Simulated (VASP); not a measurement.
# TiAl3: pressure against volume, fitted and tested on a withheld row

System: TiAl3, 1 Ti and 3 Al in the cell, space group I4/mmm. From the study “TiAl3 with r2SCAN + rVV10: from relaxation to properties”.

Method: r2SCAN with rVV10; plane waves and PAW (Ti_sv, Al) (VASP 6.6.1). Settings shared by all rows: PAW datasets (Ti_sv, Al), PAW release PBE 64, 7×7×7 k-mesh, ENCUT 400 eV, ISMEAR 1, SIGMA 0.2 eV. The k-sampling is coarse for a metal, so the Fermi level, pressures and the shape of the cell carry errors. With an odd electron count and no spin the cell is a metal by construction. No search among competing phases was made, and a listed structure need not be the one stable at ambient conditions. All values are for a static lattice at zero temperature.

Each row is one run; the cell is scaled evenly and the fractional positions agree within 0.0002.

Results; the value marked ? is withheld:

| volume (Å³/atom) | pressure (GPa) |
| --- | --- |
| 14.622 | 8.19 |
| 14.933 | 5.19 |
| 15.244 | 2.46 |
| 15.555 | ? |
| 15.866 | -2.24 |
| 16.177 | -4.26 |
| 16.488 | -6.09 |

Choose a law, fit it, and give the withheld pressure (volume = 15.555 Å³/atom).

**Law.** The bulk modulus is B = −dP/d ln V, and it changes with volume, so the pressure is fitted as a parabola in u = ln(V/15.555). In symbols, P = c0 + c1 u + c2 u², with pressure in GPa.

**Fit.** Least squares on 6 rows gives c0 = -0.0062606, c1 = -117.914 and c2 = 234.08.

| volume (Å³/atom) | u | computed | fit | computed − fit |
| --- | --- | --- | --- | --- |
| 14.622 | -0.061855 | 8.19 | 8.183 | 0.007 |
| 14.933 | -0.040809 | 5.19 | 5.195 | -0.005 |
| 15.244 | -0.020196 | 2.46 | 2.471 | -0.011 |
| 15.866 | 0.019796 | -2.24 | -2.249 | 0.009 |
| 16.177 | 0.039208 | -4.26 | -4.270 | 0.010 |
| 16.488 | 0.058251 | -6.09 | -6.081 | -0.009 |

At V = 15.555, where u = 0, the slope gives B = −dP/d ln V = 118 GPa. The fit crosses zero pressure at u = -5.3e-5, V = 15.55 Å³/atom.

Shape and fractional positions are held, so this modulus can lie above that of a cell free to relax.

**Prediction.** At volume = 15.555 Å³/atom, u = 0, so the law predicts -0.006 GPa. The computed value is -0.02 GPa, 0.014 below the prediction. The row lies between fitted rows, so this is an interpolation. The miss is 1.6 times the rms residual of the fit, 0.009.

Wall times in the study that this comes from, which may hold more runs than are used here (VASP, SCF, r2SCAN+rVV10, TiAl3, 4 atoms, k-mesh 7×7×7, cutoff 400 eV): 7 runs, 23 to 39 s each, on 4 MPI ranks of Intel Xeon 6975P-C (Granite Rapids), shared host.

[Hosts, paths, dates, database ids (printed as entryN), source tags and the programs' standing remarks are cut or masked in the printed files.]

[A measured line is paired with the nearest computed mode of its activity, which favours agreement.]

[In band tables of VASP the shares of atoms and orbitals are scaled to a sum of 1 inside the atoms' spheres.]
